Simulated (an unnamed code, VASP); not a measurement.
# One calculation of Si, two programs

INCAR

```
PREC = Accurate ; ENCUT = 520
EDIFF = 1E-6 ; ISMEAR = 0
SIGMA = 0.05 ; LREAL = F
LASPH = T ; NELM = 100
ALGO = Normal ; ISIF = 2
LWAVE = F ; LCHARG = F
GGA = PE ; NBANDS = 11
```

KPOINTS

```
regular mesh
0
Gamma
  10 10 10
```

POSCAR

```
Si
1.0
    0.0000000000      2.9382220256      2.5400929411
    2.9382220256      0.0000000000      2.5400929411
    2.9382220256      2.9382220256      0.0000000000
Si
2
Direct
    0.5000000000      0.5000000000      0.5000000000
    0.7500000000      0.7500000000      0.7500000000
```

Input for the unnamed code:

```yaml
crystal:
  lattice:
    - [0.0, 2.9382220256, 2.5400929411]
    - [2.9382220256, 0.0, 2.5400929411]
    - [2.9382220256, 2.9382220256, 0.0]
  atoms:
    - { symbol: Si, position: [0.5, 0.5, 0.5] }
    - { symbol: Si, position: [0.75, 0.75, 0.75] }
basis:
  ecutwfc: 420
kpoints:
  mp_grid: { grid: [10, 10, 10] }
hamiltonian:
  xc: pbe
scf:
  occupations: { method: gaussian, width: 0.05 }
output:
  forces: true
  stress: true
  eigenvalues: true
  write_density: true
  write_potential: true
  elf: true
  volumetric_format: npy
```

Alike in both runs: task single point; functional PBE; k mesh 10 × 10 × 10; occupations gaussian, width 0.05 eV; no spin polarisation.

```csv
,VASP,unnamed code
version,VASP 6.6.1,unnamed code
potentials or method,"VASP PAW PBE potentials, release 64 (Si), cutoff 520 eV","scalar-relativistic, plane waves, PAW"
valence electrons in the cell,8,8
```

```tsv
	VASP	unnamed code	unnamed code less VASP
gap on the k mesh at the Fermi level (eV)	none	none	-
pressure (GPa)	-5.8	-5.8	+0.06
traceless stress, the component that is largest in VASP (GPa)	6.90	6.88	-0.023
```

A gap of «none» marks a metal or a gap that the smearing closes. The functional is the same, so the differences come from potentials, cutoffs and numerics.

Time and hardware:

|  | unnamed code | VASP |
| --- | --- | --- |
| wall time | 3 s | not given |
| run on | 1 thread | 1 core |
| processor | Arm Neoverse V1 | Intel Xeon 6975P-C |
| launch command | `dft run input.yaml --threads 1 --pin off --max-ram 2048MiB --backend cpu --events-out ev --progress --plain --runs-dir out` | `mpirun -np 1 vasp_std > vasp.out` |

Each run was timed once on a host shared with other jobs, which can slow it. A time includes anything else that the run computed. The unnamed code was a development build.
